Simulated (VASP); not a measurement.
# Zn3Ag (P-6m2) in VASP: further runs

The runs below take Zn3Ag through single point, with PBEsol.

Program: VASP 6.6.1. These are calculated values, not measurements. Logs are shortened: lines on timing, memory, paths and dates and some standing lists are left out, and cuts for length are marked.

## Step 1: The crystal as given

The structure is hexagonal, space group P-6m2 (No. 187). Conventional cell: a = 2.847 Å, b = 2.847 Å, c = 8.558 Å, α = 90.00°, β = 90.00°, γ = 120.00°. Around Zn (site symmetry -6m2) lie 12 Zn at 2.65 to 2.85 Å. Zn (site symmetry 3m) is surrounded by 9 Zn at 2.65 to 2.85 Å and 3 Ag at 2.74 Å. Around Ag (site symmetry -6m2) lie 6 Zn at 2.74 Å and 6 Ag at 2.85 Å.

The cell comes from a database or a generator and needn't be the stable form of this composition.

## Step 2: Single point, PBEsol

File INCAR:

```
SYSTEM = Zn3Ag
PREC = Accurate ; ENCUT = 520
EDIFF = 1E-6 ; ISMEAR = 1
SIGMA = 0.15 ; LREAL = .False.
LASPH = .True. ; NELM = 80
ALGO = Normal ; ISIF = 2
LWAVE = .False. ; LCHARG = .False.
GGA = PS ; NBANDS = 32
```

File KPOINTS:

```
Automatic mesh
0
Gamma
  3 3 1
  0 0 0
```

File POSCAR:

```
Zn3Ag
1.0
    2.8470090800      0.0000000000      0.0000000000
   -1.4235045400      2.4655821900      0.0000000000
    0.0000000000      0.0000000000      8.5584124300
Zn Ag
3 1
Direct
    0.6666666667      0.3333333333      0.5000000000
    0.3333333333      0.6666666667      0.2567962400
    0.3333333333      0.6666666667      0.7432037600
    0.6666666667      0.3333333333      0.0000000000
```

Potentials or basis: VASP PAW PBE potentials, release 64 (Zn, Ag).

Started as:

```bash
$ cat potpaw_PBE.64/Zn/POTCAR potpaw_PBE.64/Ag/POTCAR > POTCAR
$ mpirun -np 1 vasp_std > vasp.out
```

OUTCAR:

```text
SYSTEM = Zn3Ag
   PREC = Accurate
   ENCUT = 520
   EDIFF = 1E-6
   ISMEAR = 1
   LREAL = .False.
   LASPH = .True.
   NELM = 80
   ISIF = 2
   GGA = PS

 ion  position               nearest neighbor table
   1  0.667  0.333  0.500-   2 2.65   3 2.65   2 2.65   3 2.65   2 2.65   3 2.65
   2  0.333  0.667  0.257-   1 2.65   1 2.65   1 2.65   4 2.74   4 2.74   4 2.74
   3  0.333  0.667  0.743-   1 2.65   1 2.65   1 2.65   4 2.74   4 2.74   4 2.74
   4  0.667  0.333  0.000-   2 2.74   3 2.74   2 2.74   3 2.74   2 2.74   3 2.74

  LATTYP: Found a hexagonal cell.
 ALAT       =     2.8470090800
 C/A-ratio  =     3.0061064751

  Lattice vectors:

 A1 = (   2.8470090800,   0.0000000000,   0.0000000000)
 A2 = (  -1.4235045400,   2.4655821900,   0.0000000000)
 A3 = (   0.0000000000,   0.0000000000,   8.5584124300)

Analysis of symmetry for initial positions (statically):
=====================================================================
 Subroutine PRICEL returns:
 Original cell was already a primitive cell.

 Routine SETGRP: Setting up the symmetry group for a
 hexagonal supercell.

 Subroutine GETGRP returns: Found 12 space group operations
 (whereof 12 operations were pure point group operations)
 out of a pool of 24 trial point group operations.

The static configuration has the point symmetry D_3h.

Analysis of symmetry for dynamics (positions and initial velocities):
=====================================================================
 Subroutine PRICEL returns:
 Original cell was already a primitive cell.

 Routine SETGRP: Setting up the symmetry group for a
 hexagonal supercell.

 Subroutine GETGRP returns: Found 12 space group operations
 (whereof 12 operations were pure point group operations)
 out of a pool of 24 trial point group operations.

The dynamic configuration has the point symmetry D_3h.

 Subroutine INISYM returns: Found 12 space group operations
 (whereof 12 operations are pure point group operations),
 and found     1 'primitive' translations

----------------------------------------------------------------------------------------

                                     Primitive cell

  volume of cell :      60.0761

  direct lattice vectors                    reciprocal lattice vectors
     2.847009080  0.000000000  0.000000000     0.351245806  0.202791861  0.000000000
    -1.423504540  2.465582190  0.000000000     0.000000000  0.405583721  0.000000000
     0.000000000  0.000000000  8.558412430     0.000000000  0.000000000  0.116844100

  length of vectors
     2.847009080  2.847009082  8.558412430     0.405583722  0.405583721  0.116844100

  position of ions in fractional coordinates (direct lattice)
     0.666666667  0.333333333  0.500000000
     0.333333333  0.666666667  0.256796240
     0.333333333  0.666666667  0.743203760
     0.666666667  0.333333333  0.000000000

  ion indices of the primitive-cell ions
   primitive index   ion index
                 1           1
                 2           2
                 3           3
                 4           4

----------------------------------------------------------------------------------------

 KPOINTS: Automatic mesh

Automatic generation of k-mesh.
 Grid dimensions read from file:
 generate k-points for:    3    3    1

 Generating k-lattice:

  Cartesian coordinates                     Fractional coordinates (reciprocal lattice)
     0.117081935  0.067597287  0.000000000     0.333333333 -0.000000000  0.000000000
     0.000000000  0.135194574  0.000000000     0.000000000  0.333333333  0.000000000
     0.000000000  0.000000000  0.116844100     0.000000000  0.000000000  1.000000000

  Length of vectors
     0.135194574  0.135194574  0.116844100

  Shift w.r.t. Gamma in fractional coordinates (k-lattice)
     0.000000000  0.000000000  0.000000000

 Subroutine IBZKPT returns following result:
 ===========================================

 Found      3 irreducible k-points:

 Following reciprocal coordinates:
            Coordinates               Weight
  0.000000  0.000000  0.000000      1.000000
  0.333333  0.000000  0.000000      6.000000
  0.333333  0.333333  0.000000      2.000000
   k-points           NKPTS =      3   k-points in BZ     NKDIM =      3   number of bands    NBANDS=     32
   number of dos      NEDOS =    301   number of ions     NIONS =      4
   total plane-waves  NPLWV =  36864
   dimension x,y,z NGX =    24 NGY =   24 NGZ =   64
   dimension x,y,z NGXF=    48 NGYF=   48 NGZF=  128
   ions per type =               3   1
   NGX,Y,Z   is equivalent  to a cutoff of  14.01, 14.01, 12.43 a.u.
   NGXF,Y,Z  is equivalent  to a cutoff of  28.03, 28.03, 24.86 a.u.
 SYSTEM =  Zn3Ag
   PREC   = accura    normal or accurate (medium, high low for compatibility)
   ISTART =      0    job   : 0-new  1-cont  2-samecut
   ICHARG =      2    charge: 1-file 2-atom 10-const
   ISPIN  =      1    spin polarized calculation?
   LNONCOLLINEAR =      F non collinear calculations
   LSORBIT =      F    spin-orbit coupling
   LASPH  =      T    aspherical Exc in radial PAW
   ENCUT  =  520.0 eV  38.22 Ry    6.18 a.u.   5.29  5.29 15.91*2*pi/ulx,y,z
   NELM   =     80;   NELMIN=  2; NELMDL= -5     # of ELM steps
   EDIFF  = 0.1E-05   stopping-criterion for ELM
   LREAL  =      F    real-space projection
   EDIFFG = 0.1E-04   stopping-criterion for IOM
   NSW    =      0    number of steps for IOM
   IBRION =     -1    ionic relax: 0-MD 1-quasi-New 2-CG
   NFREE  =      0    steps in history (QN), initial steepest desc. (CG)
   ISIF   =      2    stress and relaxation
   ISYM   =      2    0-nonsym 1-usesym 2-fastsym
   POTIM  = 0.5000    time-step for ionic-motion
   TEBEG  =    0.0;   TEEND  =   0.0 temperature during run
   PSTRESS=    0.0 pullay stress
   NELECT =      47.0000    total number of electrons
   NUPDOWN=      -1.0000    fix difference up-down
   EMIN   =  10.00;   EMAX   =-10.00  energy-range for DOS
   EFERMI =   0.00;   METHOD = LEGACY
   ISMEAR =     1;   SIGMA  =   0.15  broadening in eV -4-tet -1-fermi 0-gaus
   EFERMI_NEDOS =   21; number of points for ismear=-14 and -15
   IALGO  =     38    algorithm
   IMIX   =      4    mixing-type and parameters
     AMIX     =   0.40;   BMIX     =  1.00
     AMIX_MAG =   1.60;   BMIX_MAG =  1.00
  volume/ion in A,a.u.               =      15.02       101.35
  Fermi-wavevector in a.u.,A,eV,Ry     =   1.508482  2.850619 30.960321  2.275519
  Thomas-Fermi vector in A             =   2.618931
   LORBIT       =      0    0 simple, 1 ext, 2 COOP (PROOUT), +10 PAW based schemes
   GGA     = PS    functional components
   LHFCALC =     F    Hartree Fock is set to
   AEXX    =    0.0000 exact exchange contribution
   IVDW    =     0    specifies the selected vdW correction
   LEPSILON=     F    determine dielectric tensor
   LRPA    =     F    only Hartree local field effects (RPA)
 non-spin polarized calculation
 Methfessel and Paxton  Order N= 1 SIGMA  =   0.15
  energy-cutoff  :      520.00
  volume of cell :       60.08
 maximum number of plane-waves:      1623
 NGX is ok and might be reduce to    24
   NGX = 11   NGY = 11   NGZ = 31

 number of electron      47.0000027 magnetization

 Free energy of the ion-electron system (eV)
  ---------------------------------------------------
  ext. energy  EPLUGINS =         0.00000000
  ---------------------------------------------------
  free energy    TOTEN  =        -7.46158368 eV

  energy without entropy =       -7.45740332  energy(sigma->0) =       -7.46019023

 E-fermi :   6.5395     XC(G=0): -12.1321

 val. band max:        6.0242726036   @ k =   0.0000   0.0000   0.0000
 cond. band min:       6.5894993925   @ k =   0.3333   0.3333   0.0000
 fundamental gap:      0.5652267889
 Fermi energy:         6.5395275154

 k-point     1 :       0.0000    0.0000    0.0000
  band No.  band energies     occupation
      1      -5.4166      2.00000
      2      -3.6929      2.00000
      3      -3.4951      2.00000
      4      -3.0989      2.00000
      5      -2.7638      2.00000
      6      -2.7638      2.00000
[... 24 lines left out ...]
     31      20.1018      0.00000
     32      20.1018      0.00000

 k-point     2 :       0.3333    0.0000    0.0000
  band No.  band energies     occupation
      1      -3.4683      2.00000
      2      -3.2741      2.00000
      3      -3.2489      2.00000
      4      -3.1360      2.00000
      5      -3.0063      2.00000
      6      -2.8601      2.00000
[... 24 lines left out ...]
     31      15.9528      0.00000
     32      16.3358      0.00000

 k-point     3 :       0.3333    0.3333    0.0000
  band No.  band energies     occupation
      1      -3.2563      2.00000
      2      -3.1351      2.00000
      3      -3.0487      2.00000
      4      -3.0213      2.00000
      5      -2.8905      2.00000
      6      -2.8883      2.00000
[... 24 lines left out ...]
     31      12.3262      0.00000
     32      12.5036      0.00000

------------------------ aborting loop because EDIFF is reached ----------------------------------------

  FORCE on cell =-STRESS in cart. coord.  units (eV):
  Direction    XX          YY          ZZ          XY          YZ          ZX
  --------------------------------------------------------------------------------------
  -------------------------------------------------------------------------------------
  Total        0.8743268      0.8743268     -1.7875083      0.0000000      0.0000000      0.0000000
  in kB       23.3175461     23.3175461    -47.6713123      0.0000000      0.0000000      0.0000000
  external PRESSURE =      -0.3454067 kB  Pullay stress =       0.0000000 kB

 VOLUME and BASIS-vectors are now :
 -----------------------------------------------------------------------------
  energy-cutoff  :      520.00
  volume of cell :       60.08
      direct lattice vectors                 reciprocal lattice vectors
     2.847009080  0.000000000  0.000000000     0.351245806  0.202791861  0.000000000
    -1.423504540  2.465582190  0.000000000     0.000000000  0.405583721  0.000000000
     0.000000000  0.000000000  8.558412430     0.000000000  0.000000000  0.116844100

 POSITION                                       TOTAL-FORCE (eV/Angst)
 -----------------------------------------------------------------------------------
      1.42350      0.82186      4.27921         0.000000      0.000000      0.000000
     -0.00000      1.64372      2.19777        -0.000000     -0.000000      0.185351
     -0.00000      1.64372      6.36064        -0.000000     -0.000000     -0.185351
      1.42350      0.82186      0.00000         0.000000      0.000000      0.000000
 -----------------------------------------------------------------------------------
    total drift:                               -0.000000      0.000000     -0.000000

  FREE ENERGIE OF THE ION-ELECTRON SYSTEM (eV)
  ---------------------------------------------------
  free  energy   TOTEN  =        -7.4615836775 eV

  energy  without entropy=       -7.4574033211  energy(sigma->0) =       -7.46019023
```

It took 18 s on 1 thread of Intel Xeon 6975P-C, shared host; peak memory 0.18 GiB.

What came out:

- Free energy: -7.4616 eV
- Pressure: 0.0 GPa
- Largest force: 0.185 eV/Å
- Band gap on the k mesh: none (metal or under the smearing width)

Forces on the atoms (eV/Å):
```
Zn   0.000  0.000  0.000
Zn   0.000  0.000  0.185
Zn   0.000  0.000 -0.185
Ag   0.000  0.000  0.000
```

Stress tensor (GPa, compression positive):
```
 2.33  0.00  0.00
 0.00  2.33  0.00
 0.00  0.00 -4.77
```

Caveat: the k mesh is coarse (spacing up to 0.85 Å⁻¹), so the values aren't converged; the PAW data sets were made with another functional, which shifts forces and pressure a little.

## Step 3: Single point, PBEsol

File INCAR:

```
SYSTEM = Zn3Ag
PREC     = Accurate       ! precision mode
ENCUT    = 520            ! plane-wave cutoff, eV
EDIFF    = 1E-6           ! SCF threshold, eV
ISMEAR   = 1              ! smearing method
SIGMA    = 0.15           ! smearing width, eV
LREAL    = .FALSE.        ! projectors in reciprocal space
LASPH    = .TRUE.         ! aspherical terms in the spheres
NELM     = 100            ! most SCF steps
ALGO     = Normal         ! electronic algorithm
ISIF     = 2              ! what is computed and relaxed
LWAVE    = .FALSE.        ! write WAVECAR
LCHARG   = .TRUE.         ! write CHGCAR
GGA      = PS             ! functional
LELF     = .TRUE.         ! ELF
LVHAR    = .TRUE.       
NBANDS   = 32             ! bands
```

File KPOINTS:

```
Automatic mesh
0
G
  5 5 2
  0 0 0
```

POSCAR is that of step 2.

Potentials or basis: VASP PAW PBE potentials, release 64 (Zn, Ag).

Started as:

```bash
$ cat potpaw_PBE.64/Zn/POTCAR potpaw_PBE.64/Ag/POTCAR > POTCAR
$ mpirun -np 1 vasp_std > vasp.out
```

Wall time 43 s (1 thread of Intel Xeon 6975P-C, shared host); peak memory 0.18 GiB.

It converged, with:

- Free energy: -8.1153 eV
- Pressure: -1.9 GPa
- Largest force: 0.038 eV/Å
- Band gap on the k mesh: none (metal or under the smearing width)

Forces in eV/Å, atoms in the order of the input:
```
Zn   0.000  0.000  0.000
Zn   0.000  0.000 -0.038
Zn   0.000  0.000  0.038
Ag   0.000  0.000  0.000
```

Stress tensor (GPa, compression positive):
```
-1.33  0.00  0.00
 0.00 -1.33  0.00
 0.00  0.00 -3.09
```

Levels at points of the mesh, in eV from the Fermi level:
| k point | band 20 | band 21 | band 22 | band 23 | band 24 | band 25 | band 26 | band 27 | band 28 | band 29 |
| --- | --- | --- | --- | --- | --- | --- | --- | --- | --- | --- |
| (0.00, 0.00, 0.00) | -4.97 | -4.97 | -3.98 | -3.98 | -1.66 | 1.43 | 10.29 | 11.09 | 14.05 | 14.05 |
| (0.00, 0.00, 0.50) | -4.97 | -4.55 | -3.98 | -3.98 | -3.96 | 4.65 | 5.50 | 14.12 | 14.12 | 15.43 |

Caveat: the k mesh is coarse (spacing up to 0.51 Å⁻¹), so the values aren't converged; the PAW data sets were made with another functional, which shifts forces and pressure a little.

## Step 4: Single point, PBEsol

File INCAR:

```
PREC = Accurate
ENCUT = 520
EDIFF = 1E-7
ISMEAR = 1
SIGMA = 0.15
LREAL = False
LASPH = True
NELM = 60
ALGO = Normal
ISIF = 2
LWAVE = False
LCHARG = False
GGA = PS
NBANDS = 32
```

File KPOINTS:

```
Automatic mesh
0
Gamma
  7 7 2
```

POSCAR is that of step 3.

Started as:

```bash
$ cat potpaw_PBE.64/Zn/POTCAR potpaw_PBE.64/Ag/POTCAR > POTCAR
$ mpirun -np 1 vasp_std > vasp.out
```

Wall time 74 s (1 thread of Intel Xeon 6975P-C, shared host); peak memory 0.19 GiB.

The run converged. Its results:

| Item | Value |
| --- | --- |
| Free energy | -8.1904 eV |
| Pressure | -2.1 GPa |
| Largest force | 0.270 eV/Å |
| Band gap on the k mesh | none (metal or under the smearing width) |

Forces in eV/Å, atoms in the order of the input:
```
Zn   0.000  0.000  0.000
Zn   0.000  0.000 -0.270
Zn   0.000  0.000  0.270
Ag   0.000  0.000  0.000
```

Stress tensor (GPa, compression positive):
```
-3.65  0.00  0.00
 0.00 -3.65  0.00
 0.00  0.00  1.09
```

Levels at points of the mesh, in eV from the Fermi level:
```
           k point  band 21  band 22  band 23  band 24  band 25  band 26  band 27  band 28
(0.00, 0.00, 0.00)    -4.97    -4.00    -4.00    -1.87     1.22    10.09    10.89    13.75
(0.00, 0.00, 0.50)    -4.74    -4.16    -4.00    -4.00     4.41     5.31    13.82    13.82
```

Caveat: the k mesh is coarse (spacing up to 0.37 Å⁻¹), so the values aren't converged; the PAW data sets were made with another functional, which shifts forces and pressure a little.

(Part 1 of 2 ends here.)
